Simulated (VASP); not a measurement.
# SrC2 (I4/mmm) in VASP: further runs, part 3 of 3

VASP 6.6.1.

### Step 5. Single point, PBEsol

This run uses another cell than the first one, of 20.62 Å³/atom.

INCAR

```
SYSTEM = SrC2
PREC = Accurate
ENCUT = 520
EDIFF = 1E-7
ISMEAR = 0
SIGMA = 0.01
LREAL = .False.
LASPH = .True.
NELM = 100
ALGO = Normal
ISIF = 2
LWAVE = .False.
LCHARG = .False.
GGA = PS
NBANDS = 16
```

KPOINTS

```
regular mesh
0
Gamma
  6 6 6
  0 0 0
```

POSCAR

```
SrC2
1.0
   -2.1106062112      2.1106062112      3.4709091766
    2.1106062112     -2.1106062112      3.4709091766
    2.1106062112      2.1106062112     -3.4709091766
Sr C
1 2
Direct
    0.0000000000      0.0000000000      0.0000000000
    0.4120000000      0.4120000000      0.0000000000
    0.5880000000      0.5880000000      0.0000000000
```

Potentials or basis: VASP PAW PBE potentials, release 64 (Sr_sv, C).

On the command line:

```
cat potpaw_PBE.64/Sr_sv/POTCAR potpaw_PBE.64/C/POTCAR > POTCAR
mpirun -np 1 vasp_std > vasp.out
```

OUTCAR:

```text
SYSTEM = SrC2
   PREC = Accurate
   ENCUT = 520
   EDIFF = 1E-7
   ISMEAR = 0
   LREAL = .False.
   LASPH = .True.
   NELM = 100
   ISIF = 2
   GGA = PS

 ion  position               nearest neighbor table
   1  0.000  0.000  0.000-   2 2.86   3 2.86   3 3.05   2 3.05   3 3.05   3 3.05   3 3.05   2 3.05
                             2 3.05   2 3.05
   2  0.412  0.412  0.000-   3 1.22   1 2.86   1 3.05   1 3.05   1 3.05   1 3.05
   3  0.588  0.588  0.000-   2 1.22   1 2.86   1 3.05   1 3.05   1 3.05   1 3.05

  LATTYP: Found a body centered tetragonal cell.
 ALAT       =     4.2212124224
 C/A-ratio  =     1.6445081788

  Lattice vectors:

 A1 = (  -2.1106062112,   2.1106062112,   3.4709091766)
 A2 = (   2.1106062112,  -2.1106062112,   3.4709091766)
 A3 = (   2.1106062112,   2.1106062112,  -3.4709091766)

Analysis of symmetry for initial positions (statically):
=====================================================================
 Subroutine PRICEL returns:
 Original cell was already a primitive cell.

 Routine SETGRP: Setting up the symmetry group for a
 body centered tetragonal supercell.

 Subroutine GETGRP returns: Found 16 space group operations
 (whereof 16 operations were pure point group operations)
 out of a pool of 16 trial point group operations.

The static configuration has the point symmetry D_4h.

Analysis of symmetry for dynamics (positions and initial velocities):
=====================================================================
 Subroutine PRICEL returns:
 Original cell was already a primitive cell.

 Routine SETGRP: Setting up the symmetry group for a
 body centered tetragonal supercell.

 Subroutine GETGRP returns: Found 16 space group operations
 (whereof 16 operations were pure point group operations)
 out of a pool of 16 trial point group operations.

The dynamic configuration has the point symmetry D_4h.

 Subroutine INISYM returns: Found 16 space group operations
 (whereof 16 operations are pure point group operations),
 and found     1 'primitive' translations

[... 111 lines left out ...]
   ISMEAR =     0;   SIGMA  =   0.01  broadening in eV -4-tet -1-fermi 0-gaus
   EFERMI_NEDOS =   21; number of points for ismear=-14 and -15
   IALGO  =     38    algorithm
   IMIX   =      4    mixing-type and parameters
     AMIX     =   0.40;   BMIX     =  1.00
     AMIX_MAG =   1.60;   BMIX_MAG =  1.00
  volume/ion in A,a.u.               =      20.62       139.12
  Fermi-wavevector in a.u.,A,eV,Ry     =   1.084908  2.050180 16.014417  1.177026
  Thomas-Fermi vector in A             =   2.221010
   LORBIT       =      0    0 simple, 1 ext, 2 COOP (PROOUT), +10 PAW based schemes
   GGA     = PS    functional components
   LHFCALC =     F    Hartree Fock is set to
   AEXX    =    0.0000 exact exchange contribution
   IVDW    =     0    specifies the selected vdW correction
   LEPSILON=     F    determine dielectric tensor
   LRPA    =     F    only Hartree local field effects (RPA)
 non-spin polarized calculation
 Gauss-broadening in eV      SIGMA  =   0.01
  energy-cutoff  :      520.00
  volume of cell :       61.85
 maximum number of plane-waves:      1689
 NGX is ok and might be reduce to    36
   NGX = 17   NGY = 17   NGZ = 17

 number of electron      18.0000000 magnetization

 Free energy of the ion-electron system (eV)
  ---------------------------------------------------
  ext. energy  EPLUGINS =         0.00000000
  ---------------------------------------------------
  free energy    TOTEN  =       -20.65214736 eV

  energy without entropy =      -20.65214736  energy(sigma->0) =      -20.65214736

 E-fermi :   0.2847     XC(G=0):  -8.7882

 val. band max:        0.1987269010   @ k =   0.5000   0.5000   0.5000
 cond. band min:       2.1116276099   @ k =   0.5000   0.5000   0.0000
 fundamental gap:      1.9129007089
 Fermi energy:         0.2846679281

 k-point     1 :       0.0000    0.0000    0.0000
  band No.  band energies     occupation
      1     -33.2656      2.00000
      2     -15.2564      2.00000
      3     -15.2564      2.00000
      4     -15.1421      2.00000
      5     -12.2109      2.00000
      6      -1.9314      2.00000
[... 433 lines left out ...]
      3     -15.2686      2.00000
      4     -15.2072      2.00000
      5     -12.0519      2.00000
      6      -3.1611      2.00000
[... 8 lines left out ...]
     15       8.1003      0.00000
     16       8.5478      0.00000

 [... further k-points ...]
[... 5 lines left out ...]
  --------------------------------------------------------------------------------------
  -------------------------------------------------------------------------------------
  Total       -1.6819485     -1.6819485      2.3619747      0.0000000      0.0000000      0.0000000
  in kB      -43.5718102    -43.5718102     61.1882672      0.0000000      0.0000000      0.0000000
  external PRESSURE =      -8.6517844 kB  Pullay stress =       0.0000000 kB

 VOLUME and BASIS-vectors are now :
 -----------------------------------------------------------------------------
  energy-cutoff  :      520.00
  volume of cell :       61.85
      direct lattice vectors                 reciprocal lattice vectors
    -2.110606211  2.110606211  3.470909177     0.000000000  0.236898763  0.144054475
     2.110606211 -2.110606211  3.470909177     0.236898763  0.000000000  0.144054475
     2.110606211  2.110606211 -3.470909177     0.236898763  0.236898763  0.000000000

 POSITION                                       TOTAL-FORCE (eV/Angst)
 -----------------------------------------------------------------------------------
      0.00000      0.00000      0.00000         0.000000      0.000000      0.000000
      0.00000      0.00000      2.86003        -0.000000     -0.000000     -3.827442
      0.00000      0.00000      4.08179         0.000000      0.000000      3.827442
 -----------------------------------------------------------------------------------
    total drift:                                0.000000      0.000000      0.000000

  FREE ENERGIE OF THE ION-ELECTRON SYSTEM (eV)
  ---------------------------------------------------
  free  energy   TOTEN  =       -20.6521473582 eV

  energy  without entropy=      -20.6521473582  energy(sigma->0) =      -20.65214736
```

It took 38 s on 1 thread of Intel Xeon Platinum 8488C (Sapphire Rapids), shared host; peak memory 0.21 GiB.

Results:

```
Free energy            : -20.6521 eV
Pressure               : -0.9 GPa
Largest force          : 3.827 eV/Å
Band gap on the k mesh : 1.91 eV (least direct gap 2.60 eV)
```

Forces in eV/Å, atoms in the order of the input:
```
Sr   0.000  0.000  0.000
C    0.000  0.000 -3.827
C    0.000  0.000  3.827
```

Stress tensor (GPa, compression positive):
```
-4.36  0.00  0.00
 0.00 -4.36  0.00
 0.00  0.00  6.12
```

Levels at points of the mesh, in eV from the valence-band top:
```
           k point  band 6  band 7  band 8  band 9  band 10  band 11  band 12  band 13
(0.00, 0.00, 0.00)   -2.13   -2.01   -0.97   -0.97     3.72     3.72     4.50     5.03
(0.50, 0.00, 0.00)   -3.42   -2.07   -1.64   -0.31     5.00     6.04     6.19     6.71
(0.50, 0.50, 0.00)   -2.55   -1.93   -1.29   -0.69     1.91     6.17     6.97     7.93
(0.50, 0.50, 0.50)   -3.39   -1.30   -1.30    0.00     3.34     5.47     7.00     7.10
```

Caveat: the stress differs along the axes, from -4 to 6 GPa; the PAW data sets were made with another functional, which shifts forces and pressure a little. A hybrid or GW would open this gap; PBEsol tends to underestimate it.

### Step 6. Single point, PBEsol

This run uses another cell than the first one, of 21.38 Å³/atom.

INCAR

```
  PREC = Accurate
  ENCUT = 520
  EDIFF = 1E-7
  ISMEAR = 0
  SIGMA = 0.01
  LREAL = F
  LASPH = T
  NELM = 60
  ALGO = Normal
  ISIF = 2
  LWAVE = F
  LCHARG = T
  GGA = PS
  LELF = T
  LVHAR = T
  NBANDS = 16
```

KPOINTS

```
Automatic mesh
0
Gamma
  6 6 6
```

POSCAR

```
SrC2
1.0
   -2.1363478483      2.1363478483      3.5132415093
    2.1363478483     -2.1363478483      3.5132415093
    2.1363478483      2.1363478483     -3.5132415093
Sr C
1 2
Direct
    0.0000000000      0.0000000000      0.0000000000
    0.4120000000      0.4120000000      0.0000000000
    0.5880000000      0.5880000000      0.0000000000
```

Potentials or basis: VASP PAW PBE potentials, release 64 (Sr_sv, C).

On the command line:

```
cat potpaw_PBE.64/Sr_sv/POTCAR potpaw_PBE.64/C/POTCAR > POTCAR
mpirun -np 1 vasp_std > vasp.out
```

Wall time 39 s (1 thread of Intel Xeon Platinum 8488C (Sapphire Rapids), shared host); peak memory 0.21 GiB.

The run converged. Its results:

| Quantity | Value |
| --- | --- |
| Free energy | -20.6227 eV |
| Pressure | -3.2 GPa |
| Largest force | 2.557 eV/Å |
| Band gap on the k mesh | 1.95 eV (least direct gap 2.62 eV) |

Forces in eV/Å, atoms in the order of the input:
```
Sr   0.000  0.000  0.000
C    0.000  0.000 -2.557
C    0.000  0.000  2.557
```

Stress tensor (GPa, compression positive):
```
-5.20  0.00  0.00
 0.00 -5.20  0.00
 0.00  0.00  0.65
```

Levels at points of the mesh, in eV from the valence-band top:
| k point | band 5 | band 6 | band 7 | band 8 | band 9 | band 10 | band 11 | band 12 | band 13 | band 14 |
| --- | --- | --- | --- | --- | --- | --- | --- | --- | --- | --- |
| (0.00, 0.00, 0.00) | -12.30 | -2.21 | -1.95 | -0.93 | -0.93 | 3.70 | 3.70 | 4.46 | 4.88 | 6.31 |
| (0.50, 0.00, 0.00) | -11.97 | -3.39 | -2.01 | -1.55 | -0.32 | 4.91 | 5.91 | 6.07 | 6.56 | 6.80 |
| (0.50, 0.50, 0.00) | -12.17 | -2.61 | -1.87 | -1.25 | -0.66 | 1.95 | 6.05 | 6.80 | 7.68 | 8.05 |
| (0.50, 0.50, 0.50) | -12.19 | -3.42 | -1.25 | -1.25 | 0.00 | 3.34 | 5.25 | 6.86 | 6.93 | 6.93 |

Caveat: the stress differs along the axes, from -5 to 1 GPa; the PAW data sets were made with another functional, which shifts forces and pressure a little.

### Step 7. Summary

| cell | gap on the mesh (eV) | pressure (GPa) | largest force (eV/Å) |
| --- | --- | --- | --- |
| a = 4.276 Å, angles 125.1, 125.1, 81.4°, 3 atoms | 1.55 | 20.6 | 12.87 |
| a = 4.340 Å, angles 125.1, 125.1, 81.4°, 3 atoms | 1.65 | 14.6 | 10.61 |
| a = 4.521 Å, angles 125.1, 125.1, 81.4°, 3 atoms | 1.87 | 2.0 | 5.25 |
| a = 4.578 Å, angles 125.1, 125.1, 81.4°, 3 atoms | 1.91 | -0.9 | 3.83 |
| a = 4.634 Å, angles 125.1, 125.1, 81.4°, 3 atoms | 1.95 | -3.2 | 2.56 |

Alike in all rows: task single point; level PBEsol; potentials or basis VASP PAW PBE potentials, release 64 (Sr_sv, C); no spin polarisation; k mesh 6 × 6 × 6; cutoff (eV) 520; smearing gaussian 0.01 eV.

Caveats: the PAW data sets were made with another functional, which shifts forces and pressure a little; the stress differs along the axes, from 4 to 54 GPa (at least some runs); the stress differs along the axes, from 2 to 41 GPa (at least some runs); the stress differs along the axes, from -3 to 13 GPa (at least some runs); the stress differs along the axes, from -4 to 6 GPa (at least some runs); the stress differs along the axes, from -5 to 1 GPa (at least some runs).

Total energies depend on the potentials used, so only differences within one code and one set of settings carry meaning.
